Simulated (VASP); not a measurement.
# RbMoO3 (Pm-3m) in VASP: notebook

The runs below take RbMoO3 through single point, with PBEsol.

Program: VASP 6.6.1. These are calculated values, not measurements. Logs are shortened: lines on timing, memory, paths and dates and some standing lists are left out, and cuts for length are marked.

## (1) The cell of the first run

It takes space group Pm-3m (No. 221, cubic). Conventional cell: a = 3.984 Å, b = 3.984 Å, c = 3.984 Å, α = 90.00°, β = 90.00°, γ = 90.00°. Rb (site symmetry m-3m) has 12 O at 2.82 Å and 8 Mo at 3.45 Å within 3.7 Å. Mo (site symmetry m-3m) has 6 O at 1.99 Å within 2.6 Å. O (site symmetry 4/mmm) has 2 Mo at 1.99 Å within 2.6 Å.

## (2) Single point, PBEsol

The input, INCAR:

```
SYSTEM = RbMoO3
  ALGO = Normal
  EDIFF = 1E-6
  ENCUT = 600
  GGA = PS
  GGA_COMPAT = .FALSE.
  ISIF = 2
  ISMEAR = 1
  LASPH = .TRUE.
  LCHARG = .FALSE.
  LREAL = .FALSE.
  LWAVE = .FALSE.
  NBANDS = 28
  NELM = 120
  PREC = Accurate
  SIGMA = 0.1
```

The input, KPOINTS:

```
k-points
0
G
  6 6 6
  0 0 0
```

The input, POSCAR:

```
RbMoO3
1.0
    3.9842121845      0.0000000000      0.0000000000
    0.0000000000      3.9842121845      0.0000000000
    0.0000000000      0.0000000000      3.9842121845
Rb Mo O
1 1 3
Direct
    0.5000000000      0.5000000000      0.5000000000
    0.0000000000      0.0000000000      0.0000000000
    0.5000000000      0.0000000000      0.0000000000
    0.0000000000      0.5000000000      0.0000000000
    0.0000000000      0.0000000000      0.5000000000
```

Potentials or basis: VASP PAW PBE potentials, release 64 (Rb_sv, Mo_sv, O).

Run with:

```console
> cat potpaw_PBE.64/Rb_sv/POTCAR potpaw_PBE.64/Mo_sv/POTCAR potpaw_PBE.64/O/POTCAR > POTCAR
> mpirun -np 1 vasp_std > vasp.out
```

OUTCAR:

```text
SYSTEM = RbMoO3
   EDIFF = 1E-6
   ENCUT = 600
   GGA = PS
   ISIF = 2
   ISMEAR = 1
   LASPH = .TRUE.
   LREAL = .FALSE.
   NELM = 120
   PREC = Accurate

 ion  position               nearest neighbor table
   1  0.500  0.500  0.500-   3 2.82   4 2.82   5 2.82   3 2.82   4 2.82   3 2.82   5 2.82   3 2.82
                             4 2.82   5 2.82   4 2.82   5 2.82   2 3.45   2 3.45   2 3.45   2 3.45
   2  0.000  0.000  0.000-   3 1.99   4 1.99   5 1.99   5 1.99   4 1.99   3 1.99   1 3.45   1 3.45
                             1 3.45   1 3.45   1 3.45   1 3.45   1 3.45   1 3.45
   3  0.500  0.000  0.000-   2 1.99   2 1.99   1 2.82   1 2.82   1 2.82   1 2.82
   4  0.000  0.500  0.000-   2 1.99   2 1.99   1 2.82   1 2.82   1 2.82   1 2.82
   5  0.000  0.000  0.500-   2 1.99   2 1.99   1 2.82   1 2.82   1 2.82   1 2.82

  LATTYP: Found a simple cubic cell.
 ALAT       =     3.9842121845

  Lattice vectors:

 A1 = (   3.9842121845,   0.0000000000,   0.0000000000)
 A2 = (   0.0000000000,   3.9842121845,   0.0000000000)
 A3 = (   0.0000000000,   0.0000000000,   3.9842121845)

Analysis of symmetry for initial positions (statically):
=====================================================================
 Subroutine PRICEL returns:
 Original cell was already a primitive cell.

 Routine SETGRP: Setting up the symmetry group for a
 simple cubic supercell.

 Subroutine GETGRP returns: Found 48 space group operations
 (whereof 48 operations were pure point group operations)
 out of a pool of 48 trial point group operations.

The static configuration has the point symmetry O_h .

Analysis of symmetry for dynamics (positions and initial velocities):
=====================================================================
 Subroutine PRICEL returns:
 Original cell was already a primitive cell.

 Routine SETGRP: Setting up the symmetry group for a
 simple cubic supercell.

 Subroutine GETGRP returns: Found 48 space group operations
 (whereof 48 operations were pure point group operations)
 out of a pool of 48 trial point group operations.

The dynamic configuration has the point symmetry O_h .

 Subroutine INISYM returns: Found 48 space group operations
 (whereof 48 operations are pure point group operations),
 and found     1 'primitive' translations

----------------------------------------------------------------------------------------

                                     Primitive cell

  volume of cell :      63.2452

  direct lattice vectors                    reciprocal lattice vectors
     3.984212185  0.000000000  0.000000000     0.250990649  0.000000000  0.000000000
     0.000000000  3.984212185  0.000000000     0.000000000  0.250990649  0.000000000
     0.000000000  0.000000000  3.984212185     0.000000000  0.000000000  0.250990649

  length of vectors
     3.984212185  3.984212185  3.984212185     0.250990649  0.250990649  0.250990649

  position of ions in fractional coordinates (direct lattice)
     0.500000000  0.500000000  0.500000000
     0.000000000  0.000000000  0.000000000
     0.500000000  0.000000000  0.000000000
     0.000000000  0.500000000  0.000000000
     0.000000000  0.000000000  0.500000000

  ion indices of the primitive-cell ions
   primitive index   ion index
                 1           1
                 2           2
                 3           3
                 4           4
                 5           5

----------------------------------------------------------------------------------------

 KPOINTS: k-points

Automatic generation of k-mesh.
 Grid dimensions read from file:
 generate k-points for:    6    6    6

 Generating k-lattice:

  Cartesian coordinates                     Fractional coordinates (reciprocal lattice)
     0.041831775  0.000000000  0.000000000     0.166666667  0.000000000  0.000000000
     0.000000000  0.041831775  0.000000000     0.000000000  0.166666667  0.000000000
     0.000000000  0.000000000  0.041831775     0.000000000  0.000000000  0.166666667

  Length of vectors
     0.041831775  0.041831775  0.041831775

  Shift w.r.t. Gamma in fractional coordinates (k-lattice)
     0.000000000  0.000000000  0.000000000

 Subroutine IBZKPT returns following result:
 ===========================================

 Found     20 irreducible k-points:

 Following reciprocal coordinates:
            Coordinates               Weight
  0.000000  0.000000  0.000000      1.000000
  0.166667  0.000000  0.000000      6.000000
  0.333333  0.000000  0.000000      6.000000
  0.500000  0.000000  0.000000      3.000000
  0.166667  0.166667  0.000000     12.000000
  0.333333  0.166667  0.000000     24.000000
[... 12 lines left out ...]
  0.500000  0.500000  0.333333      6.000000
  0.500000  0.500000  0.500000      1.000000
   k-points           NKPTS =     20   k-points in BZ     NKDIM =     20   number of bands    NBANDS=     28
   number of dos      NEDOS =    301   number of ions     NIONS =      5
   total plane-waves  NPLWV =  32768
   dimension x,y,z NGX =    32 NGY =   32 NGZ =   32
   dimension x,y,z NGXF=    64 NGYF=   64 NGZF=   64
   ions per type =               1   1   3
   NGX,Y,Z   is equivalent  to a cutoff of  13.35, 13.35, 13.35 a.u.
   NGXF,Y,Z  is equivalent  to a cutoff of  26.70, 26.70, 26.70 a.u.
 SYSTEM =  RbMoO3
   PREC   = accura    normal or accurate (medium, high low for compatibility)
   ISTART =      0    job   : 0-new  1-cont  2-samecut
   ICHARG =      2    charge: 1-file 2-atom 10-const
   ISPIN  =      1    spin polarized calculation?
   LNONCOLLINEAR =      F non collinear calculations
   LSORBIT =      F    spin-orbit coupling
   LASPH  =      T    aspherical Exc in radial PAW
   ENCUT  =  600.0 eV  44.10 Ry    6.64 a.u.   7.96  7.96  7.96*2*pi/ulx,y,z
   NELM   =    120;   NELMIN=  2; NELMDL= -5     # of ELM steps
   EDIFF  = 0.1E-05   stopping-criterion for ELM
   LREAL  =      F    real-space projection
   EDIFFG = 0.1E-04   stopping-criterion for IOM
   NSW    =      0    number of steps for IOM
   IBRION =     -1    ionic relax: 0-MD 1-quasi-New 2-CG
   NFREE  =      0    steps in history (QN), initial steepest desc. (CG)
   ISIF   =      2    stress and relaxation
   ISYM   =      2    0-nonsym 1-usesym 2-fastsym
   POTIM  = 0.5000    time-step for ionic-motion
   TEBEG  =    0.0;   TEEND  =   0.0 temperature during run
   PSTRESS=    0.0 pullay stress
   NELECT =      41.0000    total number of electrons
   NUPDOWN=      -1.0000    fix difference up-down
   EMIN   =  10.00;   EMAX   =-10.00  energy-range for DOS
   EFERMI =   0.00;   METHOD = LEGACY
   ISMEAR =     1;   SIGMA  =   0.10  broadening in eV -4-tet -1-fermi 0-gaus
   EFERMI_NEDOS =   21; number of points for ismear=-14 and -15
   IALGO  =     38    algorithm
   IMIX   =      4    mixing-type and parameters
     AMIX     =   0.40;   BMIX     =  1.00
     AMIX_MAG =   1.60;   BMIX_MAG =  1.00
  volume/ion in A,a.u.               =      12.65        85.36
  Fermi-wavevector in a.u.,A,eV,Ry     =   1.416860  2.677477 27.313597  2.007493
  Thomas-Fermi vector in A             =   2.538151
   LORBIT       =      0    0 simple, 1 ext, 2 COOP (PROOUT), +10 PAW based schemes
   GGA     = PS    functional components
   LHFCALC =     F    Hartree Fock is set to
   AEXX    =    0.0000 exact exchange contribution
   IVDW    =     0    specifies the selected vdW correction
   LEPSILON=     F    determine dielectric tensor
   LRPA    =     F    only Hartree local field effects (RPA)
 non-spin polarized calculation
 Methfessel and Paxton  Order N= 1 SIGMA  =   0.10
  energy-cutoff  :      600.00
  volume of cell :       63.25
 maximum number of plane-waves:      2176
 NGX is ok and might be reduce to    32
   NGX = 15   NGY = 15   NGZ = 15

 number of electron      40.9999995 magnetization

 Free energy of the ion-electron system (eV)
  ---------------------------------------------------
  ext. energy  EPLUGINS =         0.00000000
  ---------------------------------------------------
  free energy    TOTEN  =       -38.60181322 eV

  energy without entropy =      -38.60093648  energy(sigma->0) =      -38.60152098

 E-fermi :   5.0944     XC(G=0): -11.4766

 val. band max:        5.0750059997   @ k =   0.1667   0.1667   0.0000
 cond. band min:       5.1602410632   @ k =   0.3333   0.1667   0.1667
 fundamental gap:      0.0852350635
 Fermi energy:         5.0943999781

 k-point     1 :       0.0000    0.0000    0.0000
  band No.  band energies     occupation
      1     -57.6384      2.00000
      2     -31.7335      2.00000
      3     -31.7335      2.00000
      4     -31.7335      2.00000
      5     -20.2188      2.00000
      6     -13.9270      2.00000
[... 20 lines left out ...]
     27      11.0951      0.00000
     28      11.0951      0.00000

 k-point     2 :       0.1667    0.0000    0.0000
  band No.  band energies     occupation
      1     -57.6381      2.00000
      2     -31.7504      2.00000
      3     -31.7328      2.00000
      4     -31.7328      2.00000
      5     -20.1956      2.00000
      6     -13.9082      2.00000
[... 20 lines left out ...]
     27      11.4944      0.00000
     28      11.6543      0.00000

 k-point     3 :       0.3333    0.0000    0.0000
  band No.  band energies     occupation
      1     -57.6375      2.00000
      2     -31.7838      2.00000
      3     -31.7315      2.00000
      4     -31.7315      2.00000
      5     -20.1487      2.00000
      6     -13.9642      2.00000
[... 20 lines left out ...]
     27      12.3459      0.00000
     28      13.4453      0.00000

 k-point     4 :       0.5000    0.0000    0.0000
  band No.  band energies     occupation
      1     -57.6372      2.00000
      2     -31.8004      2.00000
      3     -31.7308      2.00000
      4     -31.7308      2.00000
      5     -20.1248      2.00000
      6     -14.0083      2.00000
[... 454 lines left out ...]
     27      13.1142      0.00000
     28      13.1475      0.00000

 k-point    19 :       0.5000    0.5000    0.3333
  band No.  band energies     occupation
      1     -57.6353      2.00000
      2     -31.7947      2.00000
      3     -31.7947      2.00000
      4     -31.7777      2.00000
      5     -20.0428      2.00000
      6     -12.9926      2.00000
[... 20 lines left out ...]
     27      12.7934      0.00000
     28      12.7934      0.00000

 k-point    20 :       0.5000    0.5000    0.5000
  band No.  band energies     occupation
      1     -57.6350      2.00000
      2     -31.7940      2.00000
      3     -31.7940      2.00000
      4     -31.7940      2.00000
      5     -20.0320      2.00000
      6     -12.7315      2.00000
[... 20 lines left out ...]
     27      12.7862      0.00000
     28      12.7862      0.00000

------------------------ aborting loop because EDIFF is reached ----------------------------------------

  FORCE on cell =-STRESS in cart. coord.  units (eV):
  Direction    XX          YY          ZZ          XY          YZ          ZX
  --------------------------------------------------------------------------------------
  -------------------------------------------------------------------------------------
  Total       -1.9256844     -1.9256844     -1.9256844     -0.0000000      0.0000000     -0.0000000
  in kB      -48.7829785    -48.7829785    -48.7829785     -0.0000000      0.0000000     -0.0000000
  external PRESSURE =     -48.7829785 kB  Pullay stress =       0.0000000 kB

 VOLUME and BASIS-vectors are now :
 -----------------------------------------------------------------------------
  energy-cutoff  :      600.00
  volume of cell :       63.25
      direct lattice vectors                 reciprocal lattice vectors
     3.984212185  0.000000000  0.000000000     0.250990649  0.000000000  0.000000000
     0.000000000  3.984212185  0.000000000     0.000000000  0.250990649  0.000000000
     0.000000000  0.000000000  3.984212185     0.000000000  0.000000000  0.250990649

 POSITION                                       TOTAL-FORCE (eV/Angst)
 -----------------------------------------------------------------------------------
      1.99211      1.99211      1.99211         0.000000      0.000000      0.000000
      0.00000      0.00000      0.00000         0.000000      0.000000      0.000000
      1.99211      0.00000      0.00000         0.000000      0.000000      0.000000
      0.00000      1.99211      0.00000         0.000000      0.000000      0.000000
      0.00000      0.00000      1.99211         0.000000      0.000000      0.000000
 -----------------------------------------------------------------------------------
    total drift:                                0.000000      0.000000     -0.000000

  FREE ENERGIE OF THE ION-ELECTRON SYSTEM (eV)
  ---------------------------------------------------
  free  energy   TOTEN  =       -38.6018132238 eV

  energy  without entropy=      -38.6009364798  energy(sigma->0) =      -38.60152098
```

It used 20 s of CPU time on 1 thread of Intel Xeon 8259CL, with other jobs on the host.

What came out:

* Free energy: -38.6018 eV
* Pressure: -4.9 GPa
* Band gap on the k mesh: zero (an odd number of electrons rules out a gap without spin polarisation)

Levels at points of the mesh, in eV from the Fermi level:
```
           k point  band 18  band 19  band 20  band 21  band 22  band 23
(0.00, 0.00, 0.00)    -2.40    -2.40    -2.40    -1.36    -1.36    -1.36
(0.50, 0.00, 0.00)    -3.50    -2.84    -2.84    -1.26     1.34     1.34
(0.50, 0.50, 0.00)    -2.88    -2.88    -1.95     1.35     1.35     2.20
(0.50, 0.50, 0.50)    -1.91    -1.91    -1.91     2.39     2.39     2.39
```

Caveat: the cell stands under tension; the PAW data sets were made with another functional, which shifts forces and pressure a little; an odd number of electrons without spin polarisation forces a metal; a magnetic or distorted state may lie lower.

## (3) Single point, PBEsol

This run uses another cell than the first one, of 13.05 Å³/atom.

The input, INCAR:

```
SYSTEM = RbMoO3
PREC = Accurate
ENCUT = 600
EDIFF = 1E-6
ISMEAR = 1
SIGMA = 0.1
LREAL = .False.
LASPH = .True.
NELM = 120
ALGO = Normal
ISIF = 2
LWAVE = .False.
LCHARG = .True.
GGA = PS
LELF = .True.
LVHAR = .True.
NBANDS = 28
GGA_COMPAT = .False.
```

The input, KPOINTS:

```
Automatic mesh
0
Gamma
  6 6 6
  0 0 0
```

Changes to POSCAR since step 2:

```diff
@@ -2,5 +2,5 @@
 1.0
-    3.9842121845      0.0000000000      0.0000000000
-    0.0000000000      3.9842121845      0.0000000000
-    0.0000000000      0.0000000000      3.9842121845
+    4.0257173817      0.0000000000      0.0000000000
+    0.0000000000      4.0257173817      0.0000000000
+    0.0000000000      0.0000000000      4.0257173817
 Rb Mo O
```

Potentials or basis: VASP PAW PBE potentials, release 64 (Rb_sv, Mo_sv, O).

Run with:

```console
> cat potpaw_PBE.64/Rb_sv/POTCAR potpaw_PBE.64/Mo_sv/POTCAR potpaw_PBE.64/O/POTCAR > POTCAR
> mpirun -np 1 vasp_std > vasp.out
```

Run time: 38 s. Hardware: 1 thread of Intel Xeon 8259CL, shared host; peak memory 0.2 GiB.

Results (log left out):

```yaml
Free_energy: -38.5122 eV
Pressure: -10.0 GPa
Band_gap_on_the_k_mesh: zero (an odd number of electrons rules out a gap without spin polarisation)
```

Levels at points of the mesh, in eV from the Fermi level:
| k point | band 18 | band 19 | band 20 | band 21 | band 22 | band 23 |
| --- | --- | --- | --- | --- | --- | --- |
| (0.00, 0.00, 0.00) | -2.32 | -2.32 | -2.32 | -1.30 | -1.30 | -1.30 |
| (0.50, 0.00, 0.00) | -3.33 | -2.73 | -2.73 | -1.21 | 1.28 | 1.28 |
| (0.50, 0.50, 0.00) | -2.79 | -2.79 | -1.86 | 1.29 | 1.29 | 2.09 |
| (0.50, 0.50, 0.50) | -1.82 | -1.82 | -1.82 | 2.27 | 2.27 | 2.27 |

Caveat: the cell stands under tension; the PAW data sets were made with another functional, which shifts forces and pressure a little; an odd number of electrons without spin polarisation forces a metal; a magnetic or distorted state may lie lower.

## (4) Single point, PBEsol

This run uses another cell than the first one, of 13.45 Å³/atom.

The input, INCAR:

```
PREC = Accurate
ENCUT = 600
EDIFF = 1E-6
ISMEAR = 1
SIGMA = 0.1
LREAL = False
LASPH = True
NELM = 120
ALGO = Normal
ISIF = 2
LWAVE = False
LCHARG = False
GGA = PS
NBANDS = 28
GGA_COMPAT = False
```

The input, KPOINTS:

```
Automatic mesh
0
Gamma
  6 6 6
```

Changes to POSCAR since step 3:

```diff
@@ -2,5 +2,5 @@
 1.0
-    4.0257173817      0.0000000000      0.0000000000
-    0.0000000000      4.0257173817      0.0000000000
-    0.0000000000      0.0000000000      4.0257173817
+    4.0663839461      0.0000000000      0.0000000000
+    0.0000000000      4.0663839461      0.0000000000
+    0.0000000000      0.0000000000      4.0663839461
 Rb Mo O
```

Run with:

```console
> cat potpaw_PBE.64/Rb_sv/POTCAR potpaw_PBE.64/Mo_sv/POTCAR potpaw_PBE.64/O/POTCAR > POTCAR
> mpirun -np 1 vasp_std > vasp.out
```

Run time: 29 s. Hardware: 1 thread of Intel Xeon 8259CL, shared host; peak memory 0.2 GiB.

The run converged. Its results:

```yaml
Free_energy: -38.3643 eV
Pressure: -14.3 GPa
Band_gap_on_the_k_mesh: zero (an odd number of electrons rules out a gap without spin polarisation)
```

Levels at points of the mesh, in eV from the Fermi level:
```tsv
k point	band 18	band 19	band 20	band 21	band 22	band 23
(0.00, 0.00, 0.00)	-2.24	-2.24	-2.24	-1.25	-1.25	-1.25
(0.50, 0.00, 0.00)	-3.16	-2.62	-2.62	-1.17	1.22	1.22
(0.50, 0.50, 0.00)	-2.70	-2.70	-1.77	1.22	1.22	2.00
(0.50, 0.50, 0.50)	-1.73	-1.73	-1.73	2.16	2.16	2.16
```

Caveat: the cell stands under tension; the PAW data sets were made with another functional, which shifts forces and pressure a little; an odd number of electrons without spin polarisation forces a metal; a magnetic or distorted state may lie lower.

(Continued in part 2 of 2.)

The gap in the log of VASP goes by the Fermi energy; the results here count the filled bands.